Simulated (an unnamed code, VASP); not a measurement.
# Cross-check of CdI2 between VASP and the unnamed code

Wanted: the spread between two codes on one cell, functional and k mesh. The cell is taken from a series of runs on this material, whose earlier steps may have relaxed, scaled, displaced or heated it; both programs get it as it stands.

Method: plane waves, with VASP 6.6.1 beside it; PBEsol, in the unnamed code.

## 1. Starting point

It takes space group P-3m1 (No. 164, trigonal). Conventional cell: a = 4.244 Å, b = 4.244 Å, c = 6.859 Å, α = 90.00°, β = 90.00°, γ = 120.00°. I has 3 Cd at 2.99 Å nearest. Nearest to Cd lie 6 I at 2.99 Å. Farther neighbours and most contacts between anions are not listed.

## 2. The unnamed code: single point, PBEsol

The unnamed code runs on its default PAW (the set named soft_2) files.

A single point takes one fixed geometry, so differences don't come from the geometry; what else differs is listed under the comparison.

The input, input.yaml:

```yaml
crystal:
  lattice:
    - [4.244, 0.0, 0.0]
    - [-2.122, 3.6754118137, 0.0]
    - [0.0, 0.0, 6.859]
  atoms:
    - { symbol: I, position: [0.6666666667, 0.3333333333, 0.7508] }
    - { symbol: I, position: [0.3333333333, 0.6666666667, 0.2492] }
    - { symbol: Cd, position: [0.0, 0.0, 0.0] }
kpoints:
  mp_grid: { grid: [7, 7, 4] }
scf:
  occupations: { method: fixed }
hamiltonian:
  xc: pbesol
  pseudopotentials: { kind: paw }
output:
  optics:
    e_range: [0, 14]
    de: 0.05
    sigma: 0.1
    scissors: 0.8
    nscf_kmesh: { grid: [6, 6, 4] }
    bands: { spectra_wanted_up_to: 14 }
```

Launch:

```sh
$ dft run input.yaml --threads 4 --pin off --max-ram 8192MiB --backend cpu --events-out ev --progress --plain --runs-dir out
```

Numbers of over 12 decimals in the logs are rounded to 6 here.

The log of the run:

```text
Engine: dft, x86_64-unknown-linux-gnu
Pseudopotentials: kind: paw
Pseudopotential: I, paw, valence charge 17, recommended cutoff 420 eV (normal), I.paw
Pseudopotential: Cd, paw, valence charge 20, recommended cutoff 420 eV (normal), Cd.paw
Functional definition: PBEsol
  exchange = pbesol_x
  correlation = pbesol_c
Crystal: 3 atoms, lattice volume = 106.990 Å³
Basis set: ecut = 420 eV, 2081 PW (Γ)
Bands: 33, of which v1, the nominal top of the filled ones, is band 27 counted from 1 (26 counted from 0)
Symmetry: 12 space group operations
Space group: P-3m1 (ITA 164), of the structure as read, at distance tolerance 4.7e-5 Å
k-points: 28 of 196
Non-local potential: I, projectors of the file, l = 0: 2, l = 1: 2, l = 2: 2, l = 3: 2
Non-local potential: Cd, projectors of the file, l = 0: 3, l = 1: 2, l = 2: 2, l = 3: 1
PAW form: soft (Blöchl's): semilocal exchange-correlation on the pseudo side does not see the compensation charge
PAW frozen core: I, regenerated for the run's functional, and the local potential with it (the file was generated under x = pbe(κ = 0.804, μ = 0.219515), c = pbe(β = 0.066725))
PAW frozen core: Cd, regenerated for the run's functional, and the local potential with it (the file was generated under x = pbe(κ = 0.804, μ = 0.219515), c = pbe(β = 0.066725))
PAW one-centre angular grid: I, 590 points (default); XC on 64 Gauss nodes
PAW one-centre angular grid: Cd, 590 points (default); XC on 64 Gauss nodes
Initial density: superposition of atomic densities (neutral atoms: chi_scale 0, normalization atom), corrected by the library's trained network
Initial wavefunctions: pseudopotential atomic-orbital guess
Functional: x = pbesol(κ = 0.804, μ = 0.123457), c = pbesol(β = 0.046)
SCF iter   1: F=—  HF=-23050.327343 eV  |F-HF|=—  |Δ(HF+E_count)|=         —  Δρ=3.15e-3  dr2=1.06e-2  ethr=1.77e-3  ⟨swp⟩=5.1  Hψ=3270  notcnv=0  defer=98
preconditioner: auto → Resta (q_TF=auto, 2.434 Å⁻¹)  ε∞=3.5  [insulator: Δε(μ)=2.321 eV  Ē_g=11.482 eV  n_scr=22 (ndim 8)  ℏωp=18.3 eV  f_vac=0.132  ε∞_Penn≈3.5]
SCF iter   2: F=—  HF=-23050.324238 eV  |F-HF|=—  |Δ(HF+E_count)|=   3.11e-3  Δρ=1.29e-3  dr2=2.49e-3  ethr=1.97e-5  ⟨swp⟩=2.4  Hψ=1556  notcnv=0  defer=112
SCF iter   3: F=—  HF=-23050.323949 eV  |F-HF|=—  |Δ(HF+E_count)|=   2.89e-4  Δρ=3.63e-4  dr2=1.41e-4  ethr=4.62e-6  ⟨swp⟩=2.2  Hψ=1240  notcnv=0  defer=112
SCF iter   4: F=—  HF=-23050.323975 eV  |F-HF|=—  |Δ(HF+E_count)|=   2.65e-5  Δρ=1.51e-4  dr2=2.04e-5  ethr=2.61e-7  ⟨swp⟩=2.1  Hψ=1228  notcnv=0  defer=111
SCF iter   5: F=—  HF=-23050.323994 eV  |F-HF|=—  |Δ(HF+E_count)|=   1.94e-5  Δρ=3.21e-5  dr2=1.50e-6  ethr=3.77e-8  ⟨swp⟩=2.0  Hψ=1236  notcnv=0  defer=98
SCF iter   6: F=—  HF=-23050.323995 eV  |F-HF|=—  |Δ(HF+E_count)|=   8.25e-8  Δρ=9.35e-6  dr2=1.11e-7  ethr=2.77e-9  ⟨swp⟩=2.0  Hψ=1250  notcnv=0  defer=88
SCF iter   7: F=—  HF=-23050.323995 eV  |F-HF|=—  |Δ(HF+E_count)|=   1.35e-7  Δρ=1.97e-6  dr2=7.28e-9  ethr=2.06e-10  ⟨swp⟩=2.0  Hψ=1250  notcnv=0  defer=89
SCF iter   8: F=—  HF=-23050.323995 eV  |F-HF|=—  |Δ(HF+E_count)|=   4.34e-9  Δρ=4.12e-7  dr2=3.23e-10  ethr=1.35e-11  ⟨swp⟩=2.1  Hψ=1274  notcnv=0  defer=89
SCF iter   9: F=—  HF=-23050.323995 eV  |F-HF|=—  |Δ(HF+E_count)|=  1.78e-10  Δρ=9.39e-8  dr2=1.88e-11  ethr=1.00e-12  ⟨swp⟩=2.0  Hψ=1054  notcnv=0  defer=89
SCF iter  10: F=-23050.323995 eV  HF=-23050.323995 eV  |F-HF|=3.64e-12  |Δ(HF+E_count)|=  2.18e-11  Δρ=3.06e-8  dr2=1.65e-12  ethr=1.00e-12  ⟨swp⟩=11.2  Hψ=4197  notcnv=0
SCF 1 converged in 10 iterations: F = -23050.323995 eV  dr2 = 1.65e-12
  greatest PAW one-centre occupation: 1.000 electrons in one spin orbital (limit 2), on the Cd atom at site 2 (counted from 0), in its partial waves of l = 0
NSCF: frozen V_eff on 24 k-points
output.optics: what the bands over the 56 summed would add to eps1, eps2 and the energy-loss function is held between a lower and an upper bound (8 Lanczos steps). eps1, eps2 and their loss function (loss_summed_bands) are given on every row as the summed bands alone make them. Along an axis, on a row where the two bounds hold the loss function to about 1 % of the greater of itself and 0.5 % of |1/eps|, its cell (loss_completed) is given, with the completed eps1 and eps2 that it is formed of (a cell that is left empty reads nan in the table and null in the record). The two bounds hold it so along every axis on all 281 rows up to 14.000 eV. [rest of the remark cut]
SCF converged after 10 iterations
Free energy (F): -23050.323995 eV
Harris-Foulkes:  -23050.323995 eV  (|F-HF|=3.64e-12)
Internal energy: -23050.323995 eV  (E = F + TS)
E sigma→0 (E₀):  -23050.323995 eV
Fermi energy:    6.125663 eV
--- Per-component energies (eV) ---
  E_band       = -1261.865020
  E_kinetic    = 882.512444
  E_local      = -8381.768934  (includes V_loc(G=0)·N_el)
  E_nonlocal   = -140.344912
  E_hartree    = 4114.351460
  E_xc         = -428.636733
  E_vxc        = -476.339636  (∫ρ·V_xc dr)
  E_paw        = -13487.620012  (= ΣΔE_a)
  E_vpaw       = -1374.626947  (= ΣTr[D̂ρ^β])
  E_aug_tail   = 0.000072  (compensation charges beyond the density's cutoff)
  E_ewald      = -5609.983623
  E_core_change = 1.166244  (= ΣΔE_core)
  E_smearing   = -0.000000  (= −TS)
  E_closure    = 0.000000  (closes the sum)
  Σ components = -23050.323995   (vs F -23050.323995, Δ=0.00e0)
--- Band table (eV; the first three rows and the last of 28) ---
  k-point 0: bands = [... 23 lower, 5.8046, 5.9646, 5.9646, 5.9816, 8.4954, 10.4465, 12.3924, 12.3924, ... 2 higher]
  k-point 1: bands = [... 23 lower, 5.7280, 5.7280, 6.0533, 6.0533, 9.1213, 10.4818, 12.2846, 12.2846, ... 2 higher]
  k-point 2: bands = [... 23 lower, 5.6805, 5.6805, 6.1130, 6.1130, 9.6639, 10.4866, 12.1860, 12.1860, ... 2 higher]
  k-point 27: bands = [... 23 lower, 3.5851, 4.0438, 5.7692, 5.8588, 9.4563, 11.5076, 11.7600, 13.2112, ... 2 higher]
```

Elapsed: 80 s, on 4 threads of Intel Xeon at 2.50GHz (Skylake/Cascade Lake), shared host; peak memory 1 GiB.

## 3. VASP: single point, PBEsol

The same cell, functional and mesh now go to VASP, with its own data sets.

Lines of VASP's logs that name or quote its potential files are left out.

The input, INCAR:

```
  ALGO = Normal
  EDIFF = 1E-6
  ENCUT = 520
  GGA = PS
  ISIF = 2
  ISMEAR = 0
  LASPH = T
  LCHARG = F
  LREAL = F
  LWAVE = F
  NBANDS = 20
  NELM = 100
  PREC = Accurate
  SIGMA = 0.01
```

The input, POSCAR:

```
CdI2
1.0
    4.2440000000      0.0000000000      0.0000000000
   -2.1220000000      3.6754118137      0.0000000000
    0.0000000000      0.0000000000      6.8590000000
I Cd
2 1
Direct
    0.6666666667      0.3333333333      0.7508000000
    0.3333333333      0.6666666667      0.2492000000
    0.0000000000      0.0000000000      0.0000000000
```

The input, KPOINTS:

```
k-points
0
Gamma
  7 7 4
```

Potentials, in the order of the species: I and Cd (PBE family, release 64).

Launch:

```sh
$ mpirun -np 1 vasp_std > vasp.out
```

The log of the run:

```text
[banner, memory and clock lines left out]
POSCAR found type information on POSCAR I Cd
 POSCAR found :  2 types and       3 ions
|                                                                             |
|                                                                             |
|     You enforced a specific xc type in the INCAR file but a different       |
|     [... a line on the potential file left out ...]
|     I HOPE YOU KNOW WHAT YOU ARE DOING!                                     |
|                                                                             |

 LDA part: xc-table for (Slater+PW92), standard interpolation
 POSCAR, INCAR and KPOINTS ok, starting setup
 FFT: planning ... GRIDC
 FFT: planning ... GRID_SOFT
 FFT: planning ... GRID
 WAVECAR not read
 entering main loop
N       E                     dE             d eps       ncg     rms          rms(c)
DAV:   1     0.158977108268E+03    0.15898E+03   -0.11504E+04  1120   0.111E+03
DAV:   2     0.275526247586E+01   -0.15622E+03   -0.15068E+03  1332   0.247E+02
DAV:   3    -0.655844398735E+01   -0.93137E+01   -0.92795E+01  1328   0.599E+01
DAV:   4    -0.670778078906E+01   -0.14934E+00   -0.14931E+00  1472   0.733E+00
DAV:   5    -0.670925735752E+01   -0.14766E-02   -0.14765E-02  1344   0.721E-01    0.635E+00
DAV:   6    -0.640160364150E+01    0.30765E+00   -0.60001E-01  1184   0.835E+00    0.526E+00
DAV:   7    -0.637622791537E+01    0.25376E-01   -0.17373E-01  1280   0.259E+00    0.223E+00
DAV:   8    -0.637483515205E+01    0.13928E-02   -0.23232E-02  1228   0.165E+00    0.360E-01
DAV:   9    -0.637460292412E+01    0.23223E-03   -0.24765E-03  1288   0.541E-01    0.120E-01
DAV:  10    -0.637458706635E+01    0.15858E-04   -0.28894E-04  1264   0.169E-01    0.390E-02
DAV:  11    -0.637459226145E+01   -0.51951E-05   -0.27569E-05  1292   0.435E-02    0.197E-02
DAV:  12    -0.637459208215E+01    0.17930E-06   -0.17483E-06   924   0.125E-02
   1 F= -.63745921E+01 E0= -.63745921E+01  d E =-.118308E-46
```

From OUTCAR (step 3):

```text
 ion  position               nearest neighbor table
   1  0.667  0.333  0.751-   3 2.99   3 2.99   3 2.99
   2  0.333  0.667  0.249-   3 2.99   3 2.99   3 2.99
   3  0.000  0.000  0.000-   1 2.99   2 2.99   1 2.99   2 2.99   1 2.99   2 2.99

----------------------------------------------------------------------------------------

  volume of cell :     106.9898

  direct lattice vectors                    reciprocal lattice vectors
     4.244000000  0.000000000  0.000000000     0.235626767  0.136039177  0.000000000
    -2.122000000  3.675411814  0.000000000     0.000000000  0.272078355  0.000000000
     0.000000000  0.000000000  6.859000000     0.000000000  0.000000000  0.145793847

 Following reciprocal coordinates:
            Coordinates               Weight
  0.000000  0.000000  0.000000      1.000000
  0.142857  0.000000  0.000000      6.000000
  0.285714  0.000000  0.000000      6.000000
  0.428571  0.000000  0.000000      6.000000
  0.142857  0.142857  0.000000      6.000000
  0.285714  0.142857  0.000000     12.000000
  0.428571  0.142857  0.000000      6.000000
  0.285714  0.285714  0.000000      6.000000
  0.000000  0.000000  0.250000      2.000000
  0.142857  0.000000  0.250000      6.000000
  0.000000  0.142857  0.250000      6.000000
  0.285714  0.000000  0.250000      6.000000
  0.000000  0.285714  0.250000      6.000000
  0.428571  0.000000  0.250000      6.000000
  0.000000  0.428571  0.250000      6.000000
  0.142857  0.142857  0.250000     12.000000
  0.285714  0.142857  0.250000     12.000000
 -0.142857  0.428571  0.250000     12.000000
  0.428571  0.142857  0.250000     12.000000
  0.285714  0.285714  0.250000     12.000000
  0.000000  0.000000  0.500000      1.000000
  0.142857  0.000000  0.500000      6.000000
  0.285714  0.000000  0.500000      6.000000
  0.428571  0.000000  0.500000      6.000000
 [... further k-points ...]
   k-points           NKPTS =     28   k-points in BZ     NKDIM =     28   number of bands    NBANDS=     20
[...]
17       8.3214      0.00000
     18       8.6673      0.00000
     19      10.9090      0.00000
     20      11.9778      0.00000

 k-point    15 :       0.0000    0.4286    0.2500
  band No.  band energies     occupation
      1      -9.6608      2.00000
      2      -9.4971      2.00000
      3      -5.6058      2.00000
      4      -5.5372      2.00000
      5      -5.4340      2.00000
      6      -5.3799      2.00000
      7      -5.3037      2.00000
      8      -2.0448      2.00000
      9      -0.9356      2.00000
     10       0.2854      2.00000
     11       0.5031      2.00000
     12       1.2877      2.00000
     13       1.6256      2.00000
     14       4.2463      0.00000
     15       6.8905      0.00000
     16       8.4242      0.00000
     17       8.5738      0.00000
     18       8.7476      0.00000
     19      10.3357      0.00000
     20      11.7500      0.00000

 k-point    16 :       0.1429    0.1429    0.2500
  band No.  band energies     occupation
      1      -9.9277      2.00000
      2      -9.5706      2.00000
      3      -5.6096      2.00000
      4      -5.5356      2.00000
      5      -5.4734      2.00000
      6      -5.4405      2.00000
      7      -5.4221      2.00000
      8      -1.5813      2.00000
      9      -0.0242      2.00000
     10       0.3181      2.00000
     11       0.9665      2.00000
     12       1.3796      2.00000
     13       1.7239      2.00000
     14       5.2367      0.00000
     15       7.5242      0.00000
     16       7.8035      0.00000
     17       8.7049      0.00000
     18       8.8602      0.00000
     19       9.9645      0.00000
     20      10.3844      0.00000

 k-point    17 :       0.2857    0.1429    0.2500
  band No.  band energies     occupation
      1      -9.6807      2.00000
      2      -9.5423      2.00000
      3      -5.5854      2.00000
      4      -5.5074      2.00000
      5      -5.4391      2.00000
      6      -5.3977      2.00000
      7      -5.3585      2.00000
      8      -1.7448      2.00000
      9      -0.8991      2.00000
     10       0.1783      2.00000
     11       0.2745      2.00000
     12       1.2527      2.00000
     13       1.6901      2.00000
     14       5.0249      0.00000
     15       7.1606      0.00000
     16       8.3293      0.00000
     17       8.3771      0.00000
     18       8.7760      0.00000
     19      10.1735      0.00000
     20      11.2646      0.00000

 [... further k-points ...]

------------------------ aborting loop because EDIFF is reached ----------------------------------------

  FORCE on cell =-STRESS in cart. coord.  units (eV):
  Direction    XX          YY          ZZ          XY          YZ          ZX
  --------------------------------------------------------------------------------------
  augment   -41.80923   -41.80921   -42.12794     0.00002    -0.00000     0.00000
  -------------------------------------------------------------------------------------
  Total       -0.2243460     -0.2243460     -0.1148996     -0.0000000      0.0000000     -0.0000000
  in kB       -3.3595942     -3.3595942     -1.7206284     -0.0000000      0.0000000     -0.0000000
  external PRESSURE =      -2.8132723 kB  Pullay stress =       0.0000000 kB

 VOLUME and BASIS-vectors are now :
 -----------------------------------------------------------------------------
  energy-cutoff  :      520.00
  volume of cell :      106.99
      direct lattice vectors                 reciprocal lattice vectors
     4.244000000  0.000000000  0.000000000     0.235626767  0.136039177  0.000000000
    -2.122000000  3.675411814  0.000000000     0.000000000  0.272078355  0.000000000
     0.000000000  0.000000000  6.859000000     0.000000000  0.000000000  0.145793847

 POSITION                                       TOTAL-FORCE (eV/Angst)
 -----------------------------------------------------------------------------------
      2.12200      1.22514      5.14974        -0.000000      0.000000      0.069790
     -0.00000      2.45027      1.70926         0.000000     -0.000000     -0.069790
      0.00000      0.00000      0.00000         0.000000      0.000000      0.000000
 -----------------------------------------------------------------------------------
    total drift:                                0.000000     -0.000000      0.000000

  FREE ENERGIE OF THE ION-ELECTRON SYSTEM (eV)
  ---------------------------------------------------
  free  energy   TOTEN  =        -6.3745920822 eV

  energy  without entropy=       -6.3745920822  energy(sigma->0) =       -6.37459208

[... 7 further parts left out ...]
```

The run ends at a pressure of -0.28 GPa, with forces up to 0.070 eV/Å.

## 4. Differences

Known differences besides the potentials themselves: fixed occupations in the unnamed code, narrow Gaussian smearing in VASP; the data sets hold 54 valence electrons in the unnamed code (on its default PAW (the set named soft_2) files) and 26 in VASP; the cutoff is 420 eV in the unnamed code and 520 eV in VASP; the unnamed code makes its cores anew for this functional, VASP keeps those of its PBE data sets. Total energies have different zeros and are not compared.

Both answers:

```tsv
quantity	unnamed code	VASP	difference
gap on the k mesh (eV)	2.341	2.333	+0.009
```

A gap on the mesh is an upper bound, since the band edges may lie between its points.

## 5. Outcome

```json
{
  "difference in gap on the k mesh (single point, PBEsol)": "0.0087 eV"
}
```

In words: The difference in gap on the k mesh is 0.0087 eV (single point, PBEsol), within the 0.08 eV picked in this series as the mark of a large difference. The data sets hold unlike numbers of valence electrons (54 in the unnamed code and 26 in VASP), so part of the differences may come from the potentials. Such differences can come from data sets, numerical settings and the points named under the comparisons, not from the functional's error against experiment.

[Lines on the potential files, build, host, timing and source positions are cut from VASP's logs without a mark.]

[Logs are printed without paths, hosts, clocks, repeated set-up lines and the standing remarks that a program may print on its own settings, such as how far it seeks lower states.]

[Hosts, paths, dates, database ids (printed as entryN), source tags and the programs' standing remarks are cut or masked in the printed files.]

[VASP runs that did not converge can be left out without a line of their own.]
